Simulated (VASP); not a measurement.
# Si (I4/mmm) in VASP: single point with PBE

Aim: the single point of Si with PBE.

All numbers are computed with VASP 6.6.1; they aren't measurements. Logs are shortened: lines on timing, memory, paths and dates and some standing lists are left out, and cuts for length are marked.

## 1. Starting point

Symmetry: I4/mmm, No. 139, tetragonal system. Conventional cell: a = 3.254 Å, b = 3.254 Å, c = 2.641 Å, α = 90.00°, β = 90.00°, γ = 90.00°. Si (site symmetry 4/mmm) is surrounded by 10 Si at 2.64 to 2.65 Å.

This isn't the form of Si at room conditions, which is diamond.

## 2. Single point, PBE

Contents of INCAR:

```
SYSTEM = Si
  PREC = Accurate
  ENCUT = 520
  EDIFF = 1E-6
  ISMEAR = 1
  SIGMA = 0.1
  LREAL = .FALSE.
  LASPH = .TRUE.
  NELM = 100
  ALGO = Normal
  ISIF = 2
  LWAVE = .FALSE.
  LCHARG = .FALSE.
  GGA = PE
  NBANDS = 8
```

Contents of KPOINTS:

```
Automatic mesh
0
G
  16 16 16
  0 0 0
```

Contents of POSCAR:

```
Si
1.0
   -1.6269149300      1.6269149300      1.3203298500
    1.6269149300     -1.6269149300      1.3203298500
    1.6269149300      1.6269149300     -1.3203298500
Si
1
Direct
    0.0000000000      0.0000000000      0.0000000000
```

Potentials or basis: VASP PAW PBE potentials, release 64 (Si).

Started as:

```
cat potpaw_PBE.64/Si/POTCAR > POTCAR
mpirun -np 1 vasp_std > vasp.out
```

OUTCAR:

```text
SYSTEM = Si
   PREC = Accurate
   ENCUT = 520
   EDIFF = 1E-6
   ISMEAR = 1
   LREAL = .FALSE.
   LASPH = .TRUE.
   NELM = 100
   ISIF = 2
   GGA = PE

 ion  position               nearest neighbor table
   1  0.000  0.000  0.000-

  LATTYP: Found a body centered tetragonal cell.
 ALAT       =     3.2538298600
 C/A-ratio  =     0.8115543263

  Lattice vectors:

 A1 = (  -1.6269149300,   1.6269149300,   1.3203298500)
 A2 = (   1.6269149300,  -1.6269149300,   1.3203298500)
 A3 = (   1.6269149300,   1.6269149300,  -1.3203298500)

Analysis of symmetry for initial positions (statically):
=====================================================================
 Subroutine PRICEL returns:
 Original cell was already a primitive cell.

 Routine SETGRP: Setting up the symmetry group for a
 body centered tetragonal supercell.

 Subroutine GETGRP returns: Found 16 space group operations
 (whereof 16 operations were pure point group operations)
 out of a pool of 16 trial point group operations.

The static configuration has the point symmetry D_4h.

Analysis of symmetry for dynamics (positions and initial velocities):
=====================================================================
 Subroutine PRICEL returns:
 Original cell was already a primitive cell.

 Routine SETGRP: Setting up the symmetry group for a
 body centered tetragonal supercell.

 Subroutine GETGRP returns: Found 16 space group operations
 (whereof 16 operations were pure point group operations)
 out of a pool of 16 trial point group operations.

The dynamic configuration has the point symmetry D_4h.

 Subroutine INISYM returns: Found 16 space group operations
 (whereof 16 operations are pure point group operations),
 and found     1 'primitive' translations

----------------------------------------------------------------------------------------

                                     Primitive cell

  volume of cell :      13.9789

  direct lattice vectors                    reciprocal lattice vectors
    -1.626914930  1.626914930  1.320329850     0.000000000  0.307330144  0.378693249
     1.626914930 -1.626914930  1.320329850     0.307330144  0.000000000  0.378693249
     1.626914930  1.626914930 -1.320329850     0.307330144  0.307330144  0.000000000

  length of vectors
     2.652729781  2.652729781  2.652729781     0.487709334  0.487709334  0.434630458

  position of ions in fractional coordinates (direct lattice)
     0.000000000  0.000000000  0.000000000

  ion indices of the primitive-cell ions
   primitive index   ion index
                 1           1

----------------------------------------------------------------------------------------

 KPOINTS: Automatic mesh

Automatic generation of k-mesh.
 Grid dimensions read from file:
 generate k-points for:   16   16   16

 Generating k-lattice:

  Cartesian coordinates                     Fractional coordinates (reciprocal lattice)
     0.000000000  0.019208134  0.023668328     0.062500000  0.000000000  0.000000000
     0.019208134  0.000000000  0.023668328     0.000000000  0.062500000  0.000000000
     0.019208134  0.019208134  0.000000000     0.000000000  0.000000000  0.062500000

  Length of vectors
     0.030481833  0.030481833  0.027164404

  Shift w.r.t. Gamma in fractional coordinates (k-lattice)
     0.000000000  0.000000000  0.000000000

 Subroutine IBZKPT returns following result:
 ===========================================

 Found    349 irreducible k-points:

 Following reciprocal coordinates:
            Coordinates               Weight
  0.000000  0.000000  0.000000      1.000000
  0.062500  0.000000 -0.000000      8.000000
  0.125000  0.000000 -0.000000      8.000000
  0.187500  0.000000 -0.000000      8.000000
  0.250000  0.000000 -0.000000      8.000000
  0.312500  0.000000  0.000000      8.000000
[... 16 lines left out ...]
 -0.125000  0.062500  0.000000     16.000000
 -0.062500  0.062500  0.000000      4.000000
 [... further k-points ...]
   k-points           NKPTS =    349   k-points in BZ     NKDIM =    349   number of bands    NBANDS=      8
   number of dos      NEDOS =    301   number of ions     NIONS =      1
   total plane-waves  NPLWV =   8000
   dimension x,y,z NGX =    20 NGY =   20 NGZ =   20
   dimension x,y,z NGXF=    40 NGYF=   40 NGZF=   40
   ions per type =               1
   NGX,Y,Z   is equivalent  to a cutoff of  12.53, 12.53, 12.53 a.u.
   NGXF,Y,Z  is equivalent  to a cutoff of  25.07, 25.07, 25.07 a.u.
 SYSTEM =  Si
   PREC   = accura    normal or accurate (medium, high low for compatibility)
   ISTART =      0    job   : 0-new  1-cont  2-samecut
   ICHARG =      2    charge: 1-file 2-atom 10-const
   ISPIN  =      1    spin polarized calculation?
   LNONCOLLINEAR =      F non collinear calculations
   LSORBIT =      F    spin-orbit coupling
   LASPH  =      T    aspherical Exc in radial PAW
   ENCUT  =  520.0 eV  38.22 Ry    6.18 a.u.   4.93  4.93  4.93*2*pi/ulx,y,z
   NELM   =    100;   NELMIN=  2; NELMDL= -5     # of ELM steps
   EDIFF  = 0.1E-05   stopping-criterion for ELM
   LREAL  =      F    real-space projection
   EDIFFG = 0.1E-04   stopping-criterion for IOM
   NSW    =      0    number of steps for IOM
   IBRION =     -1    ionic relax: 0-MD 1-quasi-New 2-CG
   NFREE  =      0    steps in history (QN), initial steepest desc. (CG)
   ISIF   =      2    stress and relaxation
   ISYM   =      2    0-nonsym 1-usesym 2-fastsym
   POTIM  = 0.5000    time-step for ionic-motion
   TEBEG  =    0.0;   TEEND  =   0.0 temperature during run
   PSTRESS=    0.0 pullay stress
   NELECT =       4.0000    total number of electrons
   NUPDOWN=      -1.0000    fix difference up-down
   EMIN   =  10.00;   EMAX   =-10.00  energy-range for DOS
   EFERMI =   0.00;   METHOD = LEGACY
   ISMEAR =     1;   SIGMA  =   0.10  broadening in eV -4-tet -1-fermi 0-gaus
   EFERMI_NEDOS =   21; number of points for ismear=-14 and -15
   IALGO  =     38    algorithm
   IMIX   =      4    mixing-type and parameters
     AMIX     =   0.40;   BMIX     =  1.00
     AMIX_MAG =   1.60;   BMIX_MAG =  1.00
  volume/ion in A,a.u.               =      13.98        94.33
  Fermi-wavevector in a.u.,A,eV,Ry     =   1.078791  2.038620 15.834335  1.163791
  Thomas-Fermi vector in A             =   2.214739
   LORBIT       =      0    0 simple, 1 ext, 2 COOP (PROOUT), +10 PAW based schemes
   GGA     = PE    functional components
   LHFCALC =     F    Hartree Fock is set to
   AEXX    =    0.0000 exact exchange contribution
   IVDW    =     0    specifies the selected vdW correction
   LEPSILON=     F    determine dielectric tensor
   LRPA    =     F    only Hartree local field effects (RPA)
 non-spin polarized calculation
 Methfessel and Paxton  Order N= 1 SIGMA  =   0.10
  energy-cutoff  :      520.00
  volume of cell :       13.98
 maximum number of plane-waves:       387
   NGX =  9   NGY =  9   NGZ =  9

 number of electron       3.9999999 magnetization

 Free energy of the ion-electron system (eV)
  ---------------------------------------------------
  ext. energy  EPLUGINS =         0.00000000
  ---------------------------------------------------
  free energy    TOTEN  =        -4.94062603 eV

  energy without entropy =       -4.94065033  energy(sigma->0) =       -4.94063413

 E-fermi :  10.5324     XC(G=0): -11.3241

 val. band max:       10.5260690560   @ k =  -0.2500  -0.2500   0.0625
 cond. band min:      10.5460916175   @ k =  -0.2500  -0.3750   0.1875
 fundamental gap:      0.0200225615
 Fermi energy:        10.5324062774

 k-point     1 :       0.0000    0.0000    0.0000
  band No.  band energies     occupation
      1      -4.1672      2.00000
      2      20.1557      0.00000
      3      20.7493      0.00000
      4      20.7493      0.00000
      5      23.5884      0.00000
      6      24.5186      0.00000
      7      25.8343      0.00000
      8      25.8343      0.00000

 k-point     2 :       0.0625    0.0000   -0.0000
  band No.  band energies     occupation
      1      -4.0321      2.00000
      2      19.0576      0.00000
      3      20.3522      0.00000
      4      21.9157      0.00000
      5      22.5773      0.00000
      6      24.9688      0.00000
      7      25.1833      0.00000
      8      25.5794      0.00000

 k-point     3 :       0.1250    0.0000   -0.0000
  band No.  band energies     occupation
      1      -3.6274      2.00000
      2      17.9076      0.00000
      3      19.5556      0.00000
      4      20.1475      0.00000
      5      22.3813      0.00000
      6      24.6613      0.00000
      7      25.0042      0.00000
      8      26.4150      0.00000

 k-point     4 :       0.1875    0.0000   -0.0000
  band No.  band energies     occupation
      1      -2.9547      2.00000
      2      16.9725      0.00000
      3      17.2349      0.00000
      4      18.8157      0.00000
      5      21.2071      0.00000
      6      23.5870      0.00000
      7      26.6822      0.00000
      8      28.0849      0.00000

 k-point     5 :       0.2500    0.0000   -0.0000
  band No.  band energies     occupation
      1      -2.0166      2.00000
      2      14.3297      0.00000
      3      16.2648      0.00000
      4      18.1709      0.00000
      5      19.8589      0.00000
      6      22.4452      0.00000
      7      28.0071      0.00000
      8      28.9126      0.00000
[... 177 lines left out ...]
 k-point    22 :      -0.1875    0.0625    0.0000
  band No.  band energies     occupation
      1      -3.3079      2.00000
      2      15.9090      0.00000
      3      19.0818      0.00000
      4      19.3195      0.00000
      5      22.5402      0.00000
      6      24.9092      0.00000
      7      26.1853      0.00000
      8      27.3561      0.00000

 k-point    23 :      -0.1250    0.0625    0.0000
  band No.  band energies     occupation
      1      -3.8186      2.00000
      2      16.9501      0.00000
      3      20.2170      0.00000
      4      21.7544      0.00000
      5      22.9776      0.00000
      6      24.7213      0.00000
      7      25.4303      0.00000
      8      26.8807      0.00000

 k-point    24 :      -0.0625    0.0625    0.0000
  band No.  band energies     occupation
      1      -4.0603      2.00000
      2      18.1502      0.00000
      3      20.8144      0.00000
      4      21.9159      0.00000
      5      23.7336      0.00000
      6      24.0830      0.00000
      7      25.5798      0.00000
      8      26.7917      0.00000

 [... further k-points ...]

------------------------ aborting loop because EDIFF is reached ----------------------------------------

  FORCE on cell =-STRESS in cart. coord.  units (eV):
  Direction    XX          YY          ZZ          XY          YZ          ZX
  --------------------------------------------------------------------------------------
  -------------------------------------------------------------------------------------
  Total        0.2694361      0.2694361      0.3203268      0.0000000      0.0000000      0.0000000
  in kB       30.8812079     30.8812079     36.7140068      0.0000000      0.0000000      0.0000000
  external PRESSURE =      32.8254742 kB  Pullay stress =       0.0000000 kB

 VOLUME and BASIS-vectors are now :
 -----------------------------------------------------------------------------
  energy-cutoff  :      520.00
  volume of cell :       13.98
      direct lattice vectors                 reciprocal lattice vectors
    -1.626914930  1.626914930  1.320329850     0.000000000  0.307330144  0.378693249
     1.626914930 -1.626914930  1.320329850     0.307330144  0.000000000  0.378693249
     1.626914930  1.626914930 -1.320329850     0.307330144  0.307330144  0.000000000

 POSITION                                       TOTAL-FORCE (eV/Angst)
 -----------------------------------------------------------------------------------
      0.00000      0.00000      0.00000         0.000000     -0.000000      0.000000
 -----------------------------------------------------------------------------------
    total drift:                                0.000000      0.000000      0.000000

  FREE ENERGIE OF THE ION-ELECTRON SYSTEM (eV)
  ---------------------------------------------------
  free  energy   TOTEN  =        -4.9406260258 eV

  energy  without entropy=       -4.9406503292  energy(sigma->0) =       -4.94063413
```

Run time: 17 s. Hardware: 1 thread of Intel Xeon Platinum 8375C at 2.90GHz (Ice Lake), shared host; peak memory 0.14 GiB.

What came out:

```yaml
Free_energy: -4.9406 eV
Pressure: 3.3 GPa
Band_gap_on_the_k_mesh: none (metal or under the smearing width)
```

Stress tensor (GPa, compression positive):
```
3.09 0.00 0.00
0.00 3.09 0.00
0.00 0.00 3.67
```
